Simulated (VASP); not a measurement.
# Al2Zn (P-3m1) in VASP: further runs

Al2Zn is run at these levels: PBEsol; tasks: single point.

Everything below comes from runs of VASP 6.6.1. Logs are shortened: lines on timing, memory, paths and dates and some standing lists are left out, and cuts for length are marked.

## (1) The cell of the first run

The structure is trigonal, space group P-3m1 (No. 164). The conventional cell has a = 2.630 Å, b = 2.630 Å, c = 7.808 Å, α = 90.00°, β = 90.00°, γ = 120.00°. Within 3.5 Å of Al (site symmetry 3m) lie 9 Al at 2.63 to 3.07 Å and 3 Zn at 2.98 Å. Zn (site symmetry -3m) has 6 Zn at 2.63 Å and 6 Al at 2.98 Å within 3.5 Å.

## (2) Single point, PBEsol (15.59 Å³/atom, c/a of the conventional cell at fixed volume 2.9690)

INCAR reads:

```
SYSTEM = Al2Zn
PREC = Accurate
ENCUT = 520
EDIFF = 1E-7
ISMEAR = 0
SIGMA = 0.15
LREAL = .False.
LASPH = .True.
NELM = 100
ALGO = Fast
ISIF = 2
LWAVE = .False.
LCHARG = .True.
GGA = PS
LELF = .True.
LVHAR = .True.
NBANDS = 16
```

KPOINTS reads:

```
Automatic mesh
0
Gamma
  18 18 6
  0 0 0
```

POSCAR reads:

```
Al2Zn
1.0
    2.6299932400      0.0000000000      0.0000000000
   -1.3149966200      2.2776409576      0.0000000000
    0.0000000000      0.0000000000      7.8084499296
Al Zn
2 1
Direct
    0.3333333333      0.6666666667      0.3290843613
    0.6666666667      0.3333333333      0.6709156387
    0.0000000000      0.0000000000      0.0000000000
```

Potentials or basis: VASP PAW PBE potentials, release 64 (Al, Zn).

Launch:

```bash
cat potpaw_PBE.64/Al/POTCAR potpaw_PBE.64/Zn/POTCAR > POTCAR
mpirun -np 1 vasp_std > vasp.out
```

OUTCAR:

```text
SYSTEM = Al2Zn
   PREC = Accurate
   ENCUT = 520
   EDIFF = 1E-7
   ISMEAR = 0
   LREAL = .False.
   LASPH = .True.
   NELM = 100
   ISIF = 2
   GGA = PS

 ion  position               nearest neighbor table
   1  0.333  0.667  0.329-   3 2.98   3 2.98   3 2.98   2 3.07   2 3.07   2 3.07
   2  0.667  0.333  0.671-   3 2.98   3 2.98   3 2.98   1 3.07   1 3.07   1 3.07
   3  0.000  0.000  0.000-   1 2.98   2 2.98   1 2.98   2 2.98   2 2.98   1 2.98

  LATTYP: Found a hexagonal cell.
 ALAT       =     2.6299932400
 C/A-ratio  =     2.9690000000

  Lattice vectors:

 A1 = (   2.6299932400,   0.0000000000,   0.0000000000)
 A2 = (  -1.3149966200,   2.2776409576,   0.0000000000)
 A3 = (   0.0000000000,   0.0000000000,   7.8084499296)

Analysis of symmetry for initial positions (statically):
=====================================================================
 Subroutine PRICEL returns:
 Original cell was already a primitive cell.

 Routine SETGRP: Setting up the symmetry group for a
 hexagonal supercell.

 Subroutine GETGRP returns: Found 12 space group operations
 (whereof 12 operations were pure point group operations)
 out of a pool of 24 trial point group operations.

The static configuration has the point symmetry D_3d.

Analysis of symmetry for dynamics (positions and initial velocities):
=====================================================================
 Subroutine PRICEL returns:
 Original cell was already a primitive cell.

 Routine SETGRP: Setting up the symmetry group for a
 hexagonal supercell.

 Subroutine GETGRP returns: Found 12 space group operations
 (whereof 12 operations were pure point group operations)
 out of a pool of 24 trial point group operations.

The dynamic configuration has the point symmetry D_3d.

 Subroutine INISYM returns: Found 12 space group operations
 (whereof 12 operations are pure point group operations),
 and found     1 'primitive' translations

----------------------------------------------------------------------------------------

                                     Primitive cell

  volume of cell :      46.7740

  direct lattice vectors                    reciprocal lattice vectors
     2.629993240  0.000000000  0.000000000     0.380229114  0.219525381  0.000000000
    -1.314996620  2.277640958  0.000000000     0.000000000  0.439050763  0.000000000
     0.000000000  0.000000000  7.808449930     0.000000000  0.000000000  0.128066391

[... 80 lines left out ...]
   LNONCOLLINEAR =      F non collinear calculations
   LSORBIT =      F    spin-orbit coupling
   LASPH  =      T    aspherical Exc in radial PAW
   ENCUT  =  520.0 eV  38.22 Ry    6.18 a.u.   4.89  4.89 14.52*2*pi/ulx,y,z
   NELM   =    100;   NELMIN=  2; NELMDL= -5     # of ELM steps
   EDIFF  = 0.1E-06   stopping-criterion for ELM
   LREAL  =      F    real-space projection
   EDIFFG = 0.1E-05   stopping-criterion for IOM
   NSW    =      0    number of steps for IOM
   IBRION =     -1    ionic relax: 0-MD 1-quasi-New 2-CG
   NFREE  =      0    steps in history (QN), initial steepest desc. (CG)
   ISIF   =      2    stress and relaxation
   ISYM   =      2    0-nonsym 1-usesym 2-fastsym
   POTIM  = 0.5000    time-step for ionic-motion
   TEBEG  =    0.0;   TEEND  =   0.0 temperature during run
   PSTRESS=    0.0 pullay stress
   NELECT =      18.0000    total number of electrons
   NUPDOWN=      -1.0000    fix difference up-down
   EMIN   =  10.00;   EMAX   =-10.00  energy-range for DOS
   EFERMI =   0.00;   METHOD = LEGACY
   ISMEAR =     0;   SIGMA  =   0.15  broadening in eV -4-tet -1-fermi 0-gaus
   EFERMI_NEDOS =   21; number of points for ismear=-14 and -15
   IALGO  =     68    algorithm
   IMIX   =      4    mixing-type and parameters
     AMIX     =   0.40;   BMIX     =  1.00
     AMIX_MAG =   1.60;   BMIX_MAG =  1.00
  volume/ion in A,a.u.               =      15.59       105.22
  Fermi-wavevector in a.u.,A,eV,Ry     =   1.190778  2.250244 19.292408  1.417952
  Thomas-Fermi vector in A             =   2.326855
   LORBIT       =      0    0 simple, 1 ext, 2 COOP (PROOUT), +10 PAW based schemes
   GGA     = PS    functional components
   LHFCALC =     F    Hartree Fock is set to
   AEXX    =    0.0000 exact exchange contribution
   IVDW    =     0    specifies the selected vdW correction
   LEPSILON=     F    determine dielectric tensor
   LRPA    =     F    only Hartree local field effects (RPA)
 non-spin polarized calculation
 RMM-DIIS sequential band-by-band and
 Gauss-broadening in eV      SIGMA  =   0.15
  energy-cutoff  :      520.00
  volume of cell :       46.77
 maximum number of plane-waves:      1290
   NGX =  9   NGY =  9   NGZ = 29

 number of electron      17.9999986 magnetization

 Free energy of the ion-electron system (eV)
  ---------------------------------------------------
  ext. energy  EPLUGINS =         0.00000000
  ---------------------------------------------------
  free energy    TOTEN  =        -9.44074053 eV

  energy without entropy =       -9.42775316  energy(sigma->0) =       -9.43424684

 E-fermi :   6.6613     XC(G=0): -10.8164

 val. band max:        6.6599021125   @ k =  -0.2222  -0.4444   0.3333
 cond. band min:       6.6750452602   @ k =   0.4444   0.1111   0.0000
 fundamental gap:      0.0151431477
 Fermi energy:         6.6613404515

 k-point     1 :       0.0000    0.0000    0.0000
  band No.  band energies     occupation
      1      -4.5467      2.00000
      2      -2.3431      2.00000
      3      -2.3385      2.00000
      4      -1.0744      2.00000
      5      -1.0744      2.00000
      6      -0.9089      2.00000
[... 433 lines left out ...]
      3      -0.8308      2.00000
      4      -0.7623      2.00000
      5      -0.4599      2.00000
      6       1.4568      2.00000
[... 8 lines left out ...]
     15      13.6895      0.00000
     16      14.5138      0.00000

 [... further k-points ...]
[... 5 lines left out ...]
  --------------------------------------------------------------------------------------
  -------------------------------------------------------------------------------------
  Total        2.6343436      2.6343436     -1.5073483      0.0000000      0.0000000      0.0000000
  in kB       90.2356760     90.2356760    -51.6320624      0.0000000      0.0000000      0.0000000
  external PRESSURE =      42.9464299 kB  Pullay stress =       0.0000000 kB

 VOLUME and BASIS-vectors are now :
 -----------------------------------------------------------------------------
  energy-cutoff  :      520.00
  volume of cell :       46.77
      direct lattice vectors                 reciprocal lattice vectors
     2.629993240  0.000000000  0.000000000     0.380229114  0.219525381  0.000000000
    -1.314996620  2.277640958  0.000000000     0.000000000  0.439050763  0.000000000
     0.000000000  0.000000000  7.808449930     0.000000000  0.000000000  0.128066391

 POSITION                                       TOTAL-FORCE (eV/Angst)
 -----------------------------------------------------------------------------------
     -0.00000      1.51843      2.56964        -0.000000     -0.000000      0.054968
      1.31500      0.75921      5.23881         0.000000      0.000000     -0.054968
      0.00000      0.00000      0.00000         0.000000      0.000000      0.000000
 -----------------------------------------------------------------------------------
    total drift:                                0.000000      0.000000     -0.000000

  FREE ENERGIE OF THE ION-ELECTRON SYSTEM (eV)
  ---------------------------------------------------
  free  energy   TOTEN  =        -9.4407405276 eV

  energy  without entropy=       -9.4277531621  energy(sigma->0) =       -9.43424684
```

Run time: 3.9 min. Hardware: 1 thread of Intel Xeon 8259CL, shared host; peak memory 0.27 GiB.

Results:

| Item | Value |
| --- | --- |
| Free energy | -9.4407 eV |
| Pressure | 4.3 GPa |
| Largest force | 0.055 eV/Å |
| Band gap on the k mesh | zero (bands 9 and 10 overlap by 2.94 eV) |

Forces in eV/Å, atoms in the order of the input:
```
Al   0.000  0.000  0.055
Al   0.000  0.000 -0.055
Zn   0.000  0.000  0.000
```

Caveat: the cell differs from its parent crystal (c/a of the conventional cell at fixed volume 2.9690); the stress differs along the axes, from -5 to 9 GPa; the PAW data sets were made with another functional, which shifts forces and pressure a little.

## (3) Single point, PBEsol

INCAR reads:

```
SYSTEM = Al2Zn
PREC     = Accurate       ! precision mode
ENCUT    = 520            ! plane-wave cutoff, eV
EDIFF    = 1E-7           ! SCF threshold, eV
ISMEAR   = 0              ! smearing method
SIGMA    = 0.15           ! smearing width, eV
LREAL    = .FALSE.        ! projectors in reciprocal space
LASPH    = .TRUE.         ! aspherical terms in the spheres
NELM     = 60             ! most SCF steps
ALGO     = Fast           ! electronic algorithm
ISIF     = 2              ! what is computed and relaxed
LWAVE    = .FALSE.        ! write WAVECAR
LCHARG   = .FALSE.        ! write CHGCAR
GGA      = PS             ! functional
NBANDS   = 16             ! bands
```

KPOINTS reads:

```
Automatic mesh
0
G
  18 18 6
  0 0 0
```

POSCAR reads:

```
Al2Zn
1.0
    2.9313174243      0.0000000000      0.0000000000
   -1.4656587122      2.5385953560      0.0000000000
    0.0000000000      0.0000000000      6.2856239529
Al Zn
2 1
Direct
    0.3333333333      0.6666666667      0.3652385637
    0.6666666667      0.3333333333      0.6347614363
    0.0000000000      0.0000000000      0.0000000000
```

Potentials or basis: VASP PAW PBE potentials, release 64 (Al, Zn).

Launch:

```bash
cat potpaw_PBE.64/Al/POTCAR potpaw_PBE.64/Zn/POTCAR > POTCAR
mpirun -np 1 vasp_std > vasp.out
```

OUTCAR:

```text
SYSTEM = Al2Zn
   PREC = Accurate
   ENCUT = 520
   EDIFF = 1E-7
   ISMEAR = 0
   LREAL = .FALSE.
   LASPH = .TRUE.
   NELM = 60
   ISIF = 2
   GGA = PS

 ion  position               nearest neighbor table
   1  0.333  0.667  0.365-   2 2.39   2 2.39   2 2.39   3 2.85   3 2.85   3 2.85
   2  0.667  0.333  0.635-   1 2.39   1 2.39   1 2.39   3 2.85   3 2.85   3 2.85
   3  0.000  0.000  0.000-   1 2.85   2 2.85   2 2.85   1 2.85   2 2.85   1 2.85

  LATTYP: Found a hexagonal cell.
 ALAT       =     2.9313174243
 C/A-ratio  =     2.1443000000

  Lattice vectors:

 A1 = (   2.9313174243,   0.0000000000,   0.0000000000)
 A2 = (  -1.4656587122,   2.5385953560,   0.0000000000)
 A3 = (   0.0000000000,   0.0000000000,   6.2856239529)

Analysis of symmetry for initial positions (statically):
=====================================================================
 Subroutine PRICEL returns:
 Original cell was already a primitive cell.

 Routine SETGRP: Setting up the symmetry group for a
 hexagonal supercell.

 Subroutine GETGRP returns: Found 12 space group operations
 (whereof 12 operations were pure point group operations)
 out of a pool of 24 trial point group operations.
[... 163 lines left out ...]
  free energy    TOTEN  =        -8.85067046 eV

  energy without entropy =       -8.83675601  energy(sigma->0) =       -8.84371323

 E-fermi :   6.5713     XC(G=0): -10.7965

 val. band max:        6.5690209960   @ k =   0.3333   0.3333   0.0000
 cond. band min:       6.5762216164   @ k =  -0.1667  -0.4444   0.3333
 fundamental gap:      0.0072006204
 Fermi energy:         6.5712889006

 k-point     1 :       0.0000    0.0000    0.0000
  band No.  band energies     occupation
      1      -4.9130      2.00000
      2      -1.4207      2.00000
      3      -0.8280      2.00000
      4      -0.8280      2.00000
      5      -0.5896      2.00000
      6      -0.5896      2.00000
[... 433 lines left out ...]
      3      -0.9261      2.00000
      4      -0.7129      2.00000
      5      -0.4942      2.00000
      6       0.0734      2.00000
[... 8 lines left out ...]
     15      14.4416      0.00000
     16      14.7702      0.00000

 [... further k-points ...]
[... 5 lines left out ...]
  --------------------------------------------------------------------------------------
  -------------------------------------------------------------------------------------
  Total        1.3114320      1.3114320      4.6714866     -0.0000000      0.0000000      0.0000000
  in kB       44.9212298     44.9212298    160.0151003     -0.0000000      0.0000000      0.0000000
  external PRESSURE =      83.2858533 kB  Pullay stress =       0.0000000 kB

 VOLUME and BASIS-vectors are now :
 -----------------------------------------------------------------------------
  energy-cutoff  :      520.00
  volume of cell :       46.77
      direct lattice vectors                 reciprocal lattice vectors
     2.931317424  0.000000000  0.000000000     0.341143539  0.196959314  0.000000000
    -1.465658712  2.538595356  0.000000000     0.000000000  0.393918628  0.000000000
     0.000000000  0.000000000  6.285623953     0.000000000  0.000000000  0.159093195

 POSITION                                       TOTAL-FORCE (eV/Angst)
 -----------------------------------------------------------------------------------
     -0.00000      1.69240      2.29575        -0.000000      0.000000     -3.966485
      1.46566      0.84620      3.98987         0.000000      0.000000      3.966485
      0.00000      0.00000      0.00000         0.000000      0.000000      0.000000
 -----------------------------------------------------------------------------------
    total drift:                                0.000000      0.000000     -0.000000

  FREE ENERGIE OF THE ION-ELECTRON SYSTEM (eV)
  ---------------------------------------------------
  free  energy   TOTEN  =        -8.8506704573 eV

  energy  without entropy=       -8.8367560115  energy(sigma->0) =       -8.84371323
```

It took 3.8 min on 1 thread of Intel Xeon 8259CL, shared host; peak memory 0.28 GiB.

What came out:

```yaml
Free_energy: -8.8507 eV
Pressure: 8.3 GPa
Largest_force: 3.966 eV/Å
Band_gap_on_the_k_mesh: zero (bands 9 and 10 overlap by 5.07 eV)
```

Forces on the atoms (eV/Å):
```
Al   0.000  0.000 -3.966
Al   0.000  0.000  3.966
Zn   0.000  0.000  0.000
```

Caveat: the cell differs from its parent crystal (atoms shifted along a free coordinate, c/a of the conventional cell at fixed volume 2.1443); the stress differs along the axes, from 4 to 16 GPa; the PAW data sets were made with another functional, which shifts forces and pressure a little.

## (4) Single point, PBEsol

INCAR reads:

```
PREC = Accurate
ENCUT = 520
EDIFF = 1E-6
ISMEAR = 0
SIGMA = 0.15
LREAL = False
LASPH = True
NELM = 60
ALGO = Fast
ISIF = 2
LWAVE = False
LCHARG = True
GGA = PS
LELF = True
LVHAR = True
NBANDS = 16
```

KPOINTS reads:

```
Automatic mesh
0
Gamma
  18 18 6
```

POSCAR reads:

```
Al2Zn
1.0
    2.6805682273      0.0000000000      0.0000000000
   -1.3402841137      2.3214401814      0.0000000000
    0.0000000000      0.0000000000      7.5165813661
Al Zn
2 1
Direct
    0.3333333333      0.6666666667      0.3411309415
    0.6666666667      0.3333333333      0.6588690585
    0.0000000000      0.0000000000      0.0000000000
```

Potentials or basis: VASP PAW PBE potentials, release 64 (Al, Zn).

Launch:

```bash
cat potpaw_PBE.64/Al/POTCAR potpaw_PBE.64/Zn/POTCAR > POTCAR
mpirun -np 1 vasp_std > vasp.out
```

OUTCAR:

```text
PREC = Accurate
   ENCUT = 520
   EDIFF = 1E-6
   ISMEAR = 0
   LREAL = False
   LASPH = True
   NELM = 60
   ISIF = 2
   GGA = PS

 ion  position               nearest neighbor table
   1  0.333  0.667  0.341-   2 2.85   2 2.85   2 2.85   3 2.99   3 2.99   3 2.99
   2  0.667  0.333  0.659-   1 2.85   1 2.85   1 2.85   3 2.99   3 2.99   3 2.99
   3  0.000  0.000  0.000-   1 2.99   2 2.99   2 2.99   1 2.99   2 2.99   1 2.99

  LATTYP: Found a hexagonal cell.
 ALAT       =     2.6805682273
 C/A-ratio  =     2.8041000000

  Lattice vectors:

 A1 = (   2.6805682273,   0.0000000000,   0.0000000000)
[... 640 lines left out ...]
     15      13.8219      0.00000
     16      14.4622      0.00000

 [... further k-points ...]
[... 5 lines left out ...]
  --------------------------------------------------------------------------------------
  -------------------------------------------------------------------------------------
  Total        1.7616509      1.7616509     -1.1179780     -0.0000000      0.0000000      0.0000000
  in kB       60.3428345     60.3428345    -38.2947389     -0.0000000      0.0000000      0.0000000
  external PRESSURE =      27.4636433 kB  Pullay stress =       0.0000000 kB

 VOLUME and BASIS-vectors are now :
 -----------------------------------------------------------------------------
  energy-cutoff  :      520.00
  volume of cell :       46.77
      direct lattice vectors                 reciprocal lattice vectors
     2.680568227  0.000000000  0.000000000     0.373055231  0.215383538  0.000000000
    -1.340284114  2.321440181  0.000000000     0.000000000  0.430767076  0.000000000
     0.000000000  0.000000000  7.516581366     0.000000000  0.000000000  0.133039204

 POSITION                                       TOTAL-FORCE (eV/Angst)
 -----------------------------------------------------------------------------------
     -0.00000      1.54763      2.56414         0.000000      0.000000     -0.415166
      1.34028      0.77381      4.95244        -0.000000      0.000000      0.415166
      0.00000      0.00000      0.00000         0.000000      0.000000      0.000000
 -----------------------------------------------------------------------------------
    total drift:                               -0.000000      0.000000     -0.000000

  FREE ENERGIE OF THE ION-ELECTRON SYSTEM (eV)
  ---------------------------------------------------
  free  energy   TOTEN  =        -9.5456454677 eV

  energy  without entropy=       -9.5321022660  energy(sigma->0) =       -9.53887387
```

OSZICAR:

```text
N       E                     dE             d eps       ncg     rms          rms(c)
DAV:   1     0.560512803660E+02    0.56051E+02   -0.83096E+03  6480   0.123E+03
DAV:   2    -0.816480976943E+01   -0.64216E+02   -0.60400E+02  7056   0.218E+02
DAV:   3    -0.104408144663E+02   -0.22760E+01   -0.22582E+01  8480   0.409E+01
DAV:   4    -0.104657965977E+02   -0.24982E-01   -0.24978E-01  7704   0.399E+00
DAV:   5    -0.104663802098E+02   -0.58361E-03   -0.58361E-03  8760   0.644E-01    0.418E+00
RMM:   6    -0.965778112245E+01    0.80860E+00   -0.22443E+00  7915   0.151E+01    0.403E+00
RMM:   7    -0.956280192821E+01    0.94979E-01   -0.25951E-01  7923   0.640E+00    0.158E+00
RMM:   8    -0.954748561576E+01    0.15316E-01   -0.93410E-03  8419   0.893E-01    0.466E-01
RMM:   9    -0.954566217370E+01    0.18234E-02   -0.15713E-03  8312   0.317E-01    0.107E-01
RMM:  10    -0.954566191036E+01    0.26333E-06   -0.26829E-04  8502   0.119E-01    0.708E-02
RMM:  11    -0.954564708863E+01    0.14822E-04   -0.71998E-05  8402   0.600E-02    0.148E-02
RMM:  12    -0.954564485958E+01    0.22290E-05   -0.24785E-05  7975   0.353E-02    0.205E-02
RMM:  13    -0.954564546773E+01   -0.60815E-06   -0.81471E-06  7735   0.174E-02
   1 F= -.95456455E+01 E0= -.95388739E+01  d E =-.135432E-01
```

It took 3.1 min on 1 thread of Intel Xeon 8259CL, shared host; peak memory 0.27 GiB.

What came out:

```yaml
Free_energy: -9.5456 eV
Pressure: 2.7 GPa
Largest_force: 0.415 eV/Å
Band_gap_on_the_k_mesh: zero (bands 9 and 10 overlap by 2.76 eV)
```

Forces on the atoms (eV/Å):
```
Al   0.000  0.000 -0.415
Al   0.000  0.000  0.415
Zn   0.000  0.000  0.000
```

Caveat: the cell differs from its parent crystal (atoms shifted along a free coordinate, c/a of the conventional cell at fixed volume 2.8041); the stress differs along the axes, from -4 to 6 GPa; the PAW data sets were made with another functional, which shifts forces and pressure a little.

(Part 1 of 2 ends here.)

The gap in the log of VASP goes by the Fermi energy; the results here count the filled bands.